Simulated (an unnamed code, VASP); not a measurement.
# Al2O3 (Corundum) in two plane-wave programs, part 2 of 2

One calculation is typed for both programs; each brings its own data sets. How far apart do they land? The cell is taken from a series of runs on this material, whose earlier steps may have relaxed, scaled, displaced or heated it; both programs get it as it stands.

VASP 6.6.1 and the unnamed code.

So far: The structure; VASP: G0W0 gap, PBE.

## 3. The unnamed code: G0W0 gap, PBE

Level of this step: the unnamed code beside VASP: G0W0 on Kohn-Sham DFT, plane waves, PBE (unnamed code).

The unnamed code runs on its PAW soft_1 files.

The same cell, functional and mesh now go to the unnamed code, which takes its cutoff from its data sets.

input.yaml

```yaml
crystal:
  lattice:
    - [2.41595375, 1.3948515479, 4.3968446667]
    - [-2.41595375, 1.3948515479, 4.3968446667]
    - [0.0, -2.7897030958, 4.3968446667]
  atoms:
    - { symbol: Al, position: [0.3521677644, 0.3521677644, 0.3521677644] }
    - { symbol: Al, position: [0.1478322356, 0.1478322356, 0.1478322356] }
    - { symbol: Al, position: [0.6478322356, 0.6478322356, 0.6478322356] }
    - { symbol: Al, position: [0.8521677644, 0.8521677644, 0.8521677644] }
    - { symbol: O, position: [0.556070774, 0.943929226, 0.25] }
    - { symbol: O, position: [0.25, 0.556070774, 0.943929226] }
    - { symbol: O, position: [0.943929226, 0.25, 0.556070774] }
    - { symbol: O, position: [0.443929226, 0.056070774, 0.75] }
    - { symbol: O, position: [0.75, 0.443929226, 0.056070774] }
    - { symbol: O, position: [0.056070774, 0.75, 0.443929226] }
kpoints:
  mp_grid: { grid: [4, 4, 4] }
hamiltonian:
  xc: pbe
  pseudopotentials: { kind: paw, paw: { folder: soft_1 } }
scf:
  occupations: { method: fixed }
gw:
  n_empty_bands: 319
  ecut_chi: 140
  qp_bands: [v3, c3]
  qp_kpoints: band_edges
  screening: { model: contour_deformation }
```

Started as:

```sh
dft run input.yaml --threads 3 --pin off --max-ram 92160MiB --backend cuda --events-out ev --progress --plain --runs-dir out --devices 1 --max-vram 13GiB
```

Numbers of over 12 decimals in the logs are rounded to 6 here.

Output:

```text
GPUs: using 1 of 1 available (devices: 1).
Engine: dft, x86_64-unknown-linux-gnu
Pseudopotentials: kind: paw
Pseudopotential: Al, paw, valence charge 3, recommended cutoff 420 eV (normal), soft_1/Al.paw
Pseudopotential: O, paw, valence charge 6, recommended cutoff 420 eV (normal), soft_1/O.paw
Functional definition: PBE
  parameter kappa = 0.804
  parameter beta = 0.066725
  exchange = pbe_x(kappa = kappa, mu = beta*pi^2/3)
  correlation = pbe_c(beta = beta)
device memory: the entry about to start is reckoned to put 1.7 GiB on a device that reports 41.9 GiB free (of which the cap on the GPU budget leaves the run 13.0 GiB)
GPU FFT provider: cuFFT
GPU libraries: cuBLAS 13.8.2, cuFFT 12.4.0, cuSOLVER 12.3.4
Crystal: 10 atoms, lattice volume = 88.901 Å³
Basis set: ecut = 420 eV, 1707 PW (Γ)
Bands: 34, of which v1, the nominal top of the filled ones, is band 24 counted from 1 (23 counted from 0)
Symmetry: 12 space group operations
Space group: R-3c (ITA 167), of the structure as read, at distance tolerance 4.5e-5 Å
k-points: 13 of 64
Non-local potential: Al, projectors of the file, l = 0: 2, l = 1: 2, l = 2: 1
Non-local potential: O, projectors of the file, l = 0: 2, l = 1: 2, l = 2: 1
PAW form: soft (Blöchl's): semilocal exchange-correlation on the pseudo side does not see the compensation charge
PAW one-centre angular grid: Al, 110 points (default); XC on 64 Gauss nodes
PAW one-centre angular grid: O, 110 points (default); XC on 64 Gauss nodes
Initial density: superposition of atomic densities (chi_scale 0.1, normalization cell, long waves kept (reshape's long-wave potential 0.00 eV rms))
Initial wavefunctions: pseudopotential atomic-orbital guess
GPU buffer pool allocated for 46656 grid points (all kernels)
GPU transforms: local potential and band sums: pruned to the plane-wave sphere, on 36×36×36
Functional: x = pbe(κ = 0.804, μ = 0.219515), c = pbe(β = 0.066725)
SCF iter   1: F=—  HF=-5573.107618 eV  |F-HF|=—  |Δ(HF+E_count)|=         —  Δρ=1.25e-1  dr2=1.33e1  ethr=3.10e-3  ⟨swp⟩=5.1  Hψ=1651  notcnv=0  defer=90
preconditioner: auto → Resta (q_TF=auto, 2.462 Å⁻¹)  ε∞=3.3  [insulator: Δε(μ)=6.668 eV  Ē_g=17.955 eV  n_scr=20 (ndim 8)  ℏωp=27.3 eV  f_vac=0.000  ε∞_Penn≈3.3]
SCF iter   2: F=—  HF=-5569.723603 eV  |F-HF|=—  |Δ(HF+E_count)|=    3.38e0  Δρ=4.24e-2  dr2=7.58e-1  ethr=3.10e-3  ⟨swp⟩=2.8  Hψ=954  notcnv=0  defer=88
SCF iter   3: F=—  HF=-5569.642950 eV  |F-HF|=—  |Δ(HF+E_count)|=   8.07e-2  Δρ=2.17e-2  dr2=2.41e-1  ethr=1.58e-3  ⟨swp⟩=2.0  Hψ=420  notcnv=0  defer=102
SCF iter   4: F=—  HF=-5569.641417 eV  |F-HF|=—  |Δ(HF+E_count)|=   1.53e-3  Δρ=1.43e-3  dr2=9.24e-4  ethr=5.03e-4  ⟨swp⟩=3.0  Hψ=712  notcnv=0  defer=103
SCF iter   5: F=—  HF=-5569.642870 eV  |F-HF|=—  |Δ(HF+E_count)|=   1.45e-3  Δρ=1.88e-4  dr2=4.14e-5  ethr=1.92e-6  ⟨swp⟩=2.0  Hψ=683  notcnv=0  defer=104
SCF iter   6: F=—  HF=-5569.642924 eV  |F-HF|=—  |Δ(HF+E_count)|=   5.35e-5  Δρ=5.10e-5  dr2=2.66e-6  ethr=8.63e-8  ⟨swp⟩=2.1  Hψ=750  notcnv=0  defer=97
SCF iter   7: F=-5569.642926 eV  HF=-5569.642926 eV  |F-HF|=2.06e-8  |Δ(HF+E_count)|=   2.49e-6  Δρ=5.86e-6  dr2=2.00e-8  ethr=2.08e-10  ⟨swp⟩=10.8  Hψ=2432  notcnv=0
SCF 1 converged in 7 iterations: F = -5569.642926 eV  dr2 = 2.00e-8
  greatest PAW one-centre occupation: 0.857 electrons in one spin orbital (limit 2), on the O atom at site 9 (counted from 0), in its partial waves of l = 0
device memory: the entry about to start is reckoned to put 2.3 GiB on a device that reports 41.6 GiB free (of which the cap on the GPU budget leaves the run 13.0 GiB)
NSCF: frozen V_eff on 13 k-points
the band table was solved once the SCF had ended and its energy, with any forces and stress, was formed, with the checks that follow a solve (1787 applications of the Hamiltonian). They found nothing against the state; the energy, forces and stress were not computed again (output.eigenvalues in the input reference)
device memory: the entry about to start is reckoned to put 4.3 GiB on a device that reports 41.8 GiB free (of which the cap on the GPU budget leaves the run 13.0 GiB)
NSCF: frozen V_eff on 13 k-points
G₀W₀ screening: q 1/13
[... further progress lines ...]
device memory: the entry about to start is reckoned to put 0.5 GiB on a device that reports 39.1 GiB free (of which the cap on the GPU budget leaves the run 13.0 GiB)
NSCF: frozen V_eff on 1 k-points
device memory: the entry about to start is reckoned to put 0.5 GiB on a device that reports 38.7 GiB free (of which the cap on the GPU budget leaves the run 13.0 GiB)
NSCF: frozen V_eff on 1 k-points
device memory: the entry about to start is reckoned to put 0.5 GiB on a device that reports 38.7 GiB free (of which the cap on the GPU budget leaves the run 13.0 GiB)
NSCF: frozen V_eff on 1 k-points
SCF converged after 7 iterations
Free energy (F): -5569.642926 eV
Harris-Foulkes:  -5569.642926 eV  (|F-HF|=2.06e-8)
Internal energy: -5569.642926 eV  (E = F + TS)
E sigma→0 (E₀):  -5569.642926 eV
[...]
E_paw        = -2856.432307  (= ΣΔE_a)
  E_vpaw       = -277.239321  (= ΣTr[D̂ρ^β])
  E_aug_tail   = 0.004711  (compensation charges beyond the density's cutoff)
  E_ewald      = -2361.757734
  E_smearing   = -0.000000  (= −TS)
  E_closure    = 0.000000  (closes the sum)
  Σ components = -5569.642926   (vs F -5569.642926, Δ=0.00e0)
--- Band table (eV; the first three rows and the last of 13) ---
  k-point 0: bands = [... 20 lower, 6.6937, 7.1105, 7.1105, 7.1347, 12.8107, 15.9569, 17.3463, 18.2982, ... 6 higher]
  k-point 1: bands = [... 20 lower, 6.4337, 6.7270, 7.0119, 7.0425, 14.0756, 16.7326, 16.8945, 17.5656, ... 6 higher]
  k-point 2: bands = [... 20 lower, 6.3026, 6.3026, 6.8988, 6.8988, 16.1046, 16.1046, 16.3736, 16.3736, ... 6 higher]
  k-point 12: bands = [... 20 lower, 6.7975, 6.7975, 6.7975, 6.7975, 15.3402, 15.3402, 17.8852, 17.8852, ... 6 higher]
--- G₀W₀: contour deformation, 6 samples at zero and on the imaginary axis and 2 off it, 64 q-points, 319 empty bands' worth ---
  eigenvalues of the whole cell's RPA ε∞ on this k-mesh (on a slab, of 1 + 4πα/V) = 3.1132, 3.1431, 3.1431; static W/v taken at q = 0 is 0.319112
  bands read: the sum over 343 bands ends inside a degenerate multiplet in 4 slots, whose members it reads at an even weight; the widest, k=2: bands 343 to 344 (counted from 1) at 1/2 each
  gw.qp_kpoints: band_edges: 13 of 13 stored k-points solved, in 1 pass; an edge of the gap read off the rows below is read off those points alone
    ik  band        ε_KS         Σx   Σc(E_QP)       V_xc       Z   E_QP_lin       E_QP  E_QP is
     0    22      7.1105   -26.8066     4.2716   -21.2556  0.8018     5.8192     5.8310  root
     0    23      7.1105   -26.8066     4.2716   -21.2556  0.8018     5.8192     5.8310  root
     0    24      7.1347   -26.7132     4.2118   -21.2374  0.8026     5.8593     5.8707  root
     0    25     12.8107   -11.3166    -3.8175   -16.4182  0.8477    14.1023    14.0947  root
     0    26     15.9569    -7.8385    -4.3231   -13.3874  0.8518    17.1909    17.1826  root
     0    27     17.3463   -10.0735    -4.5304   -16.3384  0.8411    19.0996    19.0807  root
     1    22      6.7270   -26.3636     4.4026   -20.5871  0.7993     5.3384     5.3531  root
     1    23      7.0119   -26.6431     4.3288   -20.9982  0.8008     5.6829     5.6958  root
     1    24      7.0425   -26.6305     4.3011   -21.0260  0.8012     5.7265     5.7390  root
     1    25     14.0756   -12.0216    -3.8606   -17.2987  0.8402    15.5022    15.4921  root
     1    26     16.7326    -9.5485    -4.4209   -15.5313  0.8446    18.3089    18.2944  root
     1    27     16.8945    -8.7792    -4.4108   -14.6041  0.8434    18.3208    18.3086  root
     2    22      6.3026   -25.9921     4.5087   -20.0164  0.7974     4.8178     4.8356  root
     2    23      6.8988   -26.4627     4.3880   -20.7200  0.7997     5.5301     5.5442  root
     2    24      6.8988   -26.4627     4.3880   -20.7200  0.7997     5.5301     5.5442  root
     2    25     16.1046   -11.4088    -4.2951   -17.2990  0.8335    17.7152    17.6997  root
     2    26     16.1046   -11.4088    -4.2951   -17.2990  0.8335    17.7152    17.6997  root
     2    27     16.3736    -8.6179    -4.3528   -14.3553  0.8486    17.7692    17.7582  root
     3    22      6.5976   -26.2090     4.4913   -20.2980  0.7977     5.1618     5.1780  root
     3    23      6.8927   -26.4919     4.2860   -20.8819  0.8014     5.5556     5.5687  root
     3    24      6.9978   -26.6581     4.3269   -21.0127  0.8009     5.6663     5.6793  root
     3    25     14.3410   -12.0296    -3.8984   -17.3707  0.8390    15.7944    15.7837  root
     3    26     16.7996    -9.5932    -4.4338   -15.5950  0.8442    18.3823    18.3676  root
     3    27     16.9269    -8.8154    -4.4072   -14.6285  0.8422    18.3450    18.3328  root
[...]
11    26     16.5050   -10.0270    -4.4053   -15.9719  0.8401    18.0590    18.0446  root
    11    27     16.8082    -9.8767    -4.4075   -15.7744  0.8372    18.3124    18.2984  root
    12    22      6.7975   -26.5783     4.3635   -20.8674  0.8004     5.4365     5.4502  root
    12    23      6.7975   -26.5783     4.3635   -20.8674  0.8004     5.4365     5.4502  root
    12    24      6.7975   -26.5783     4.3635   -20.8674  0.8004     5.4365     5.4502  root
    12    25     15.3402   -10.6988    -4.1584   -16.2953  0.8397    16.7901    16.7784  root
    12    26     15.3402   -10.6988    -4.1584   -16.2953  0.8397    16.7901    16.7784  root
    12    27     17.8852    -7.1022    -4.5407   -12.9679  0.8520    19.2210    19.2102  root
```

Run time: 29 s. Hardware: 1 × NVIDIA H100 80GB HBM3 (shared by up to 6 runs) with 3 threads of AMD EPYC 7R13 (Zen 3), shared host; peak memory 1.4 GiB.

Reading the cycles: dr2 is the Hartree energy of the density residual (eV), the measure of convergence; HF is the Harris–Foulkes estimate of the energy, which meets the free energy F at convergence.

## 4. Differences

Known differences besides the potentials themselves: fixed occupations in the unnamed code, narrow Gaussian smearing in VASP; the cutoff is 420 eV in the unnamed code and 440 eV in VASP; VASP leaves aspherical gradient terms in its spheres out (LASPH is not set), the unnamed code keeps them; the unnamed code integrates over frequency by contour deformation, VASP on a grid of NOMEGA points; the unnamed code's G0W0 levels solve the quasiparticle equation, VASP's are linearised. Total energies have different zeros and are not compared.

Both answers:

```
                   quantity  unnamed  VASP  difference
  G0W0 gap on the mesh (eV)    8.22  8.16       +0.06
Kohn-Sham gap under it (eV)    5.68  5.67        0.00
```

## 5. What came out

```yaml
difference_in_g0w0_gap_on_the_mesh_g0w0_gap_pbe: 0.064 eV
```

**Reading.** The difference in G0W0 gap on the mesh is 0.064 eV (G0W0 gap, PBE). Such differences can come from data sets, numerical settings and the points named under the comparisons, not from the functional's error against experiment.

[Lines on the potential files, build, host, timing and source positions are cut from VASP's logs without a mark.]

[Logs are printed without paths, hosts, clocks, repeated set-up lines and the standing remarks that a program may print on its own settings, such as how far it seeks lower states.]

[Hosts, paths, dates, database ids (printed as entryN), source tags and the programs' standing remarks are cut or masked in the printed files.]

[VASP runs that did not converge can be left out without a line of their own.]
